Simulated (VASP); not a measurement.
# ScZn (Pm-3m) in VASP: notebook, part 2 of 2

VASP 6.6.1. The steps go on from the part before.

**3. Electric field gradients, PBEsol (19.93 Å³/atom)**

This run uses another cell than the first one, of 19.93 Å³/atom.

INCAR

```
SYSTEM = ScZn
ALGO = Normal
EDIFF = 1E-8
ENCUT = 520
GGA = PS
ISIF = 2
ISMEAR = -1
LASPH = .TRUE.
LCHARG = .FALSE.
LEFG = .TRUE.
LREAL = .FALSE.
LWAVE = .FALSE.
NBANDS = 18
NELM = 80
PREC = Accurate
SIGMA = 0.03
```

KPOINTS

```
k-points
0
G
  10 10 10
  0 0 0
```

POSCAR

```
ScZn
1.0
    3.4157029551      0.0000000000      0.0000000000
    0.0000000000      3.4157029551      0.0000000000
    0.0000000000      0.0000000000      3.4157029551
Sc Zn
1 1
Direct
    0.0000000000      0.0000000000      0.0000000000
    0.5000000000      0.5000000000      0.5000000000
```

Potentials or basis: VASP PAW PBE potentials, release 64 (Sc_sv, Zn).

Run with:

```
$ cat potpaw_PBE.64/Sc_sv/POTCAR potpaw_PBE.64/Zn/POTCAR > POTCAR
$ mpirun -np 1 vasp_std > vasp.out
```

OUTCAR:

```text
SYSTEM = ScZn
   EDIFF = 1E-8
   ENCUT = 520
   GGA = PS
   ISIF = 2
   ISMEAR = -1
   LASPH = .TRUE.
   LREAL = .FALSE.
   NELM = 80
   PREC = Accurate

 ion  position               nearest neighbor table
   1  0.000  0.000  0.000-   2 2.96   2 2.96   2 2.96   2 2.96   2 2.96   2 2.96   2 2.96   2 2.96

   2  0.500  0.500  0.500-   1 2.96   1 2.96   1 2.96   1 2.96   1 2.96   1 2.96   1 2.96   1 2.96

  LATTYP: Found a simple cubic cell.
 ALAT       =     3.4157029551

  Lattice vectors:

 A1 = (   3.4157029551,   0.0000000000,   0.0000000000)
 A2 = (   0.0000000000,   3.4157029551,   0.0000000000)
 A3 = (   0.0000000000,   0.0000000000,   3.4157029551)

Analysis of symmetry for initial positions (statically):
=====================================================================
 Subroutine PRICEL returns:
 Original cell was already a primitive cell.

 Routine SETGRP: Setting up the symmetry group for a
 simple cubic supercell.

 Subroutine GETGRP returns: Found 48 space group operations
 (whereof 48 operations were pure point group operations)
 out of a pool of 48 trial point group operations.

The static configuration has the point symmetry O_h .

Analysis of symmetry for dynamics (positions and initial velocities):
=====================================================================
 Subroutine PRICEL returns:
 Original cell was already a primitive cell.

 Routine SETGRP: Setting up the symmetry group for a
 simple cubic supercell.

 Subroutine GETGRP returns: Found 48 space group operations
 (whereof 48 operations were pure point group operations)
 out of a pool of 48 trial point group operations.

The dynamic configuration has the point symmetry O_h .

[... 157 lines left out ...]
      3     -25.0950      2.00000
      4     -25.0950      2.00000
      5      -4.1969      2.00000
      6      -3.8360      2.00000
[... 481 lines left out ...]
      5      -3.7610      2.00000
      6      -3.7117      2.00000
[... 10 lines left out ...]
     17       9.6815      0.00000
     18      10.1125      0.00000

 [... further k-points ...]

------------------------ aborting loop because EDIFF is reached ----------------------------------------

  FORCE on cell =-STRESS in cart. coord.  units (eV):
  Direction    XX          YY          ZZ          XY          YZ          ZX
  --------------------------------------------------------------------------------------
  -------------------------------------------------------------------------------------
  Total       -1.6724387     -1.6724387     -1.6724387      0.0000000     -0.0000000      0.0000000
  in kB      -67.2388852    -67.2388852    -67.2388852      0.0000000     -0.0000000      0.0000000
  external PRESSURE =     -67.2388852 kB  Pullay stress =       0.0000000 kB

 VOLUME and BASIS-vectors are now :
 -----------------------------------------------------------------------------
  energy-cutoff  :      520.00
  volume of cell :       39.85
      direct lattice vectors                 reciprocal lattice vectors
     3.415702955  0.000000000  0.000000000     0.292765505  0.000000000  0.000000000
     0.000000000  3.415702955  0.000000000     0.000000000  0.292765505  0.000000000
     0.000000000  0.000000000  3.415702955     0.000000000  0.000000000  0.292765505

 POSITION                                       TOTAL-FORCE (eV/Angst)
 -----------------------------------------------------------------------------------
      0.00000      0.00000      0.00000         0.000000      0.000000      0.000000
      1.70785      1.70785      1.70785         0.000000      0.000000      0.000000
 -----------------------------------------------------------------------------------
    total drift:                                0.000000      0.000000      0.000000

  FREE ENERGIE OF THE ION-ELECTRON SYSTEM (eV)
  ---------------------------------------------------
  free  energy   TOTEN  =        -8.8778001565 eV

  energy  without entropy=       -8.8721460214  energy(sigma->0) =       -8.87497309

 Electric field gradients (V/A^2)
---------------------------------------------------------------------
 ion       V_xx      V_yy      V_zz      V_xy      V_xz      V_yz
---------------------------------------------------------------------
   1       0.000     0.000     0.000    -0.000     0.000     0.000
   2       0.000    -0.000     0.000     0.000    -0.000     0.000
---------------------------------------------------------------------

 Electric field gradients after diagonalization (V/A^2)
 (convention: |V_zz| > |V_xx| > |V_yy|)
----------------------------------------------------------------------
 ion       V_xx      V_yy      V_zz     asymmetry (V_yy - V_xx)/ V_zz
----------------------------------------------------------------------
   1       0.000     0.000     0.000      -0.075
   2       0.000     0.000    -0.000       0.340
----------------------------------------------------------------------

           NMR quadrupolar parameters

 Cq : quadrupolar parameter    Cq=e*Q*V_zz/h
 eta: asymmetry parameters     (V_yy - V_xx)/ V_zz
 Q  : nuclear electric quadrupole moment in mb (millibarn)
----------------------------------------------------------------------
 ion       Cq(MHz)       eta       Q (mb)
----------------------------------------------------------------------
   1       0.000      -0.075       1.000
   2      -0.000       0.340       1.000
----------------------------------------------------------------------
```

stdout:

```text
POSCAR found type information on POSCAR ScZn
 POSCAR found :  2 types and       2 ions
 scaLAPACK will be used
 -----------------------------------------------------------------------------
|                                                                             |
|                                                                             |
|     You enforced a specific xc type in the INCAR file but a different       |
|     I HOPE YOU KNOW WHAT YOU ARE DOING!                                     |
|                                                                             |
 -----------------------------------------------------------------------------

 LDA part: xc-table for (Slater+PW92), standard interpolation
 POSCAR, INCAR and KPOINTS ok, starting setup
 FFT: planning ... GRIDC
 FFT: planning ... GRID_SOFT
 FFT: planning ... GRID
 WAVECAR not read
 entering main loop
ion   1

ion   2
```

Run time: 47 s. Hardware: 1 thread of Intel Xeon Platinum 8259CL at 2.50GHz (Skylake/Cascade Lake), shared host; peak memory 0.18 GiB.

Results:

| Item | Value |
| --- | --- |
| Free energy | -8.8778 eV |
| Pressure | -6.7 GPa |
| Band gap on the k mesh | zero (an odd number of electrons rules out a gap without spin polarisation) |
| Largest electric field gradient by atom | under 0.05 V/Å² on every atom |

Caveat: the cell stands under tension; the PAW data sets were made with another functional, which shifts forces and pressure a little.

**4. Electric field gradients, PBEsol (19.93 Å³/atom)**

This run uses another cell than the first one, of 19.93 Å³/atom.

INCAR

```
PREC = Accurate
ENCUT = 520
EDIFF = 1E-8
ISMEAR = -1
SIGMA = 0.03
LREAL = F
LASPH = T
NELM = 60
ALGO = Normal
ISIF = 2
LWAVE = F
LCHARG = F
GGA = PS
LEFG = T
NBANDS = 18
```

KPOINTS

```
regular mesh
0
Gamma
  10 10 10
```

POSCAR is that of step 3.

Potentials or basis: VASP PAW PBE potentials, release 64 (Sc_sv, Zn).

Run with:

```
$ cat potpaw_PBE.64/Sc_sv/POTCAR potpaw_PBE.64/Zn/POTCAR > POTCAR
$ mpirun -np 1 vasp_std > vasp.out
```

OUTCAR:

```text
PREC = Accurate
   ENCUT = 520
   EDIFF = 1E-8
   ISMEAR = -1
   LREAL = F
   LASPH = T
   NELM = 60
   ISIF = 2
   GGA = PS

 ion  position               nearest neighbor table
   1  0.000  0.000  0.000-   2 2.96   2 2.96   2 2.96   2 2.96   2 2.96   2 2.96   2 2.96   2 2.96

   2  0.500  0.500  0.500-   1 2.96   1 2.96   1 2.96   1 2.96   1 2.96   1 2.96   1 2.96   1 2.96

  LATTYP: Found a simple cubic cell.
 ALAT       =     3.4157029551

  Lattice vectors:

 A1 = (   3.4157029551,   0.0000000000,   0.0000000000)
 A2 = (   0.0000000000,   3.4157029551,   0.0000000000)
 A3 = (   0.0000000000,   0.0000000000,   3.4157029551)

Analysis of symmetry for initial positions (statically):
=====================================================================
 Subroutine PRICEL returns:
 Original cell was already a primitive cell.

 Routine SETGRP: Setting up the symmetry group for a
 simple cubic supercell.

 Subroutine GETGRP returns: Found 48 space group operations
 (whereof 48 operations were pure point group operations)
 out of a pool of 48 trial point group operations.

The static configuration has the point symmetry O_h .

Analysis of symmetry for dynamics (positions and initial velocities):
=====================================================================
 Subroutine PRICEL returns:
 Original cell was already a primitive cell.

 Routine SETGRP: Setting up the symmetry group for a
 simple cubic supercell.

 Subroutine GETGRP returns: Found 48 space group operations
 (whereof 48 operations were pure point group operations)
 out of a pool of 48 trial point group operations.

The dynamic configuration has the point symmetry O_h .

 Subroutine INISYM returns: Found 48 space group operations
[... 156 lines left out ...]
      3     -25.0950      2.00000
      4     -25.0950      2.00000
      5      -4.1969      2.00000
      6      -3.8360      2.00000
[... 481 lines left out ...]
      5      -3.7610      2.00000
      6      -3.7117      2.00000
[... 10 lines left out ...]
     17       9.6815      0.00000
     18      10.1125      0.00000

 [... further k-points ...]

------------------------ aborting loop because EDIFF is reached ----------------------------------------

  FORCE on cell =-STRESS in cart. coord.  units (eV):
  Direction    XX          YY          ZZ          XY          YZ          ZX
  --------------------------------------------------------------------------------------
  -------------------------------------------------------------------------------------
  Total       -1.6724387     -1.6724387     -1.6724387      0.0000000     -0.0000000      0.0000000
  in kB      -67.2388852    -67.2388852    -67.2388852      0.0000000     -0.0000000      0.0000000
  external PRESSURE =     -67.2388852 kB  Pullay stress =       0.0000000 kB

 VOLUME and BASIS-vectors are now :
 -----------------------------------------------------------------------------
  energy-cutoff  :      520.00
  volume of cell :       39.85
      direct lattice vectors                 reciprocal lattice vectors
     3.415702955  0.000000000  0.000000000     0.292765505  0.000000000  0.000000000
     0.000000000  3.415702955  0.000000000     0.000000000  0.292765505  0.000000000
     0.000000000  0.000000000  3.415702955     0.000000000  0.000000000  0.292765505

 POSITION                                       TOTAL-FORCE (eV/Angst)
 -----------------------------------------------------------------------------------
      0.00000      0.00000      0.00000         0.000000      0.000000      0.000000
      1.70785      1.70785      1.70785         0.000000      0.000000      0.000000
 -----------------------------------------------------------------------------------
    total drift:                                0.000000      0.000000      0.000000

  FREE ENERGIE OF THE ION-ELECTRON SYSTEM (eV)
  ---------------------------------------------------
  free  energy   TOTEN  =        -8.8778001565 eV

  energy  without entropy=       -8.8721460214  energy(sigma->0) =       -8.87497309

 Electric field gradients (V/A^2)
---------------------------------------------------------------------
 ion       V_xx      V_yy      V_zz      V_xy      V_xz      V_yz
---------------------------------------------------------------------
   1       0.000     0.000     0.000    -0.000     0.000     0.000
   2       0.000    -0.000     0.000     0.000    -0.000     0.000
---------------------------------------------------------------------

 Electric field gradients after diagonalization (V/A^2)
 (convention: |V_zz| > |V_xx| > |V_yy|)
----------------------------------------------------------------------
 ion       V_xx      V_yy      V_zz     asymmetry (V_yy - V_xx)/ V_zz
----------------------------------------------------------------------
   1       0.000     0.000     0.000      -0.075
   2       0.000     0.000    -0.000       0.340
----------------------------------------------------------------------

           NMR quadrupolar parameters

 Cq : quadrupolar parameter    Cq=e*Q*V_zz/h
 eta: asymmetry parameters     (V_yy - V_xx)/ V_zz
 Q  : nuclear electric quadrupole moment in mb (millibarn)
----------------------------------------------------------------------
 ion       Cq(MHz)       eta       Q (mb)
----------------------------------------------------------------------
   1       0.000      -0.075       1.000
   2      -0.000       0.340       1.000
----------------------------------------------------------------------
```

OSZICAR:

```text
N       E                     dE             d eps       ncg     rms          rms(c)
DAV:   1     0.157495049899E+03    0.15750E+03   -0.10846E+04  2016   0.154E+03
DAV:   2    -0.372603567251E+01   -0.16122E+03   -0.15878E+03  2016   0.395E+02
DAV:   3    -0.100753434517E+02   -0.63493E+01   -0.62635E+01  2752   0.944E+01
DAV:   4    -0.101616924346E+02   -0.86349E-01   -0.86282E-01  2664   0.991E+00
DAV:   5    -0.101641067365E+02   -0.24143E-02   -0.24143E-02  2790   0.156E+00    0.662E+00
DAV:   6    -0.896060724700E+01    0.12035E+01   -0.31684E+00  2602   0.220E+01    0.197E+00
DAV:   7    -0.889006595661E+01    0.70541E-01   -0.36235E-01  2656   0.490E+00    0.879E-01
DAV:   8    -0.888125983768E+01    0.88061E-02   -0.33756E-02  2588   0.229E+00    0.491E-01
DAV:   9    -0.887788608145E+01    0.33738E-02   -0.51349E-03  2826   0.857E-01    0.687E-02
DAV:  10    -0.887782129091E+01    0.64791E-04   -0.10226E-03  2624   0.313E-01    0.354E-02
DAV:  11    -0.887780175206E+01    0.19539E-04   -0.17928E-04  2628   0.117E-01    0.659E-03
DAV:  12    -0.887780026703E+01    0.14850E-05   -0.59760E-06  2638   0.312E-02    0.248E-03
DAV:  13    -0.887780021831E+01    0.48718E-07   -0.15483E-06  2658   0.104E-02    0.720E-04
DAV:  14    -0.887780016136E+01    0.56945E-07   -0.81287E-08  2600   0.304E-03    0.926E-05
DAV:  15    -0.887780015655E+01    0.48153E-08   -0.11442E-09  1092   0.480E-04
   1 F= -.88778002E+01 E0= -.88749731E+01  d E =-.565414E-02
```

Wall time 65 s (1 thread of Intel Xeon Platinum 8259CL at 2.50GHz (Skylake/Cascade Lake), shared host); peak memory 0.18 GiB.

What came out:

| Quantity | Value |
| --- | --- |
| Free energy | -8.8778 eV |
| Pressure | -6.7 GPa |
| Band gap on the k mesh | zero (an odd number of electrons rules out a gap without spin polarisation) |
| Largest electric field gradient by atom | under 0.05 V/Å² on every atom |

Levels at points of the mesh, in eV from the Fermi level:
| k point | band 8 | band 9 | band 10 | band 11 | band 12 | band 13 | band 14 | band 15 | band 16 | band 17 |
| --- | --- | --- | --- | --- | --- | --- | --- | --- | --- | --- |
| (0.00, 0.00, 0.00) | -6.77 | -6.77 | -6.77 | 0.08 | 0.08 | 2.69 | 2.69 | 2.69 | 5.14 | 5.14 |
| (0.50, 0.00, 0.00) | -6.84 | -6.75 | -4.37 | -3.50 | 0.36 | 1.14 | 1.14 | 2.72 | 3.59 | 9.44 |
| (0.50, 0.50, 0.00) | -6.88 | -6.62 | -3.46 | -0.61 | -0.61 | 0.16 | 1.95 | 1.95 | 3.35 | 4.80 |
| (0.50, 0.50, 0.50) | -6.61 | -6.61 | -1.54 | -1.54 | -1.54 | 0.53 | 3.41 | 3.41 | 4.65 | 4.65 |

Caveat: the cell stands under tension; the PAW data sets were made with another functional, which shifts forces and pressure a little.
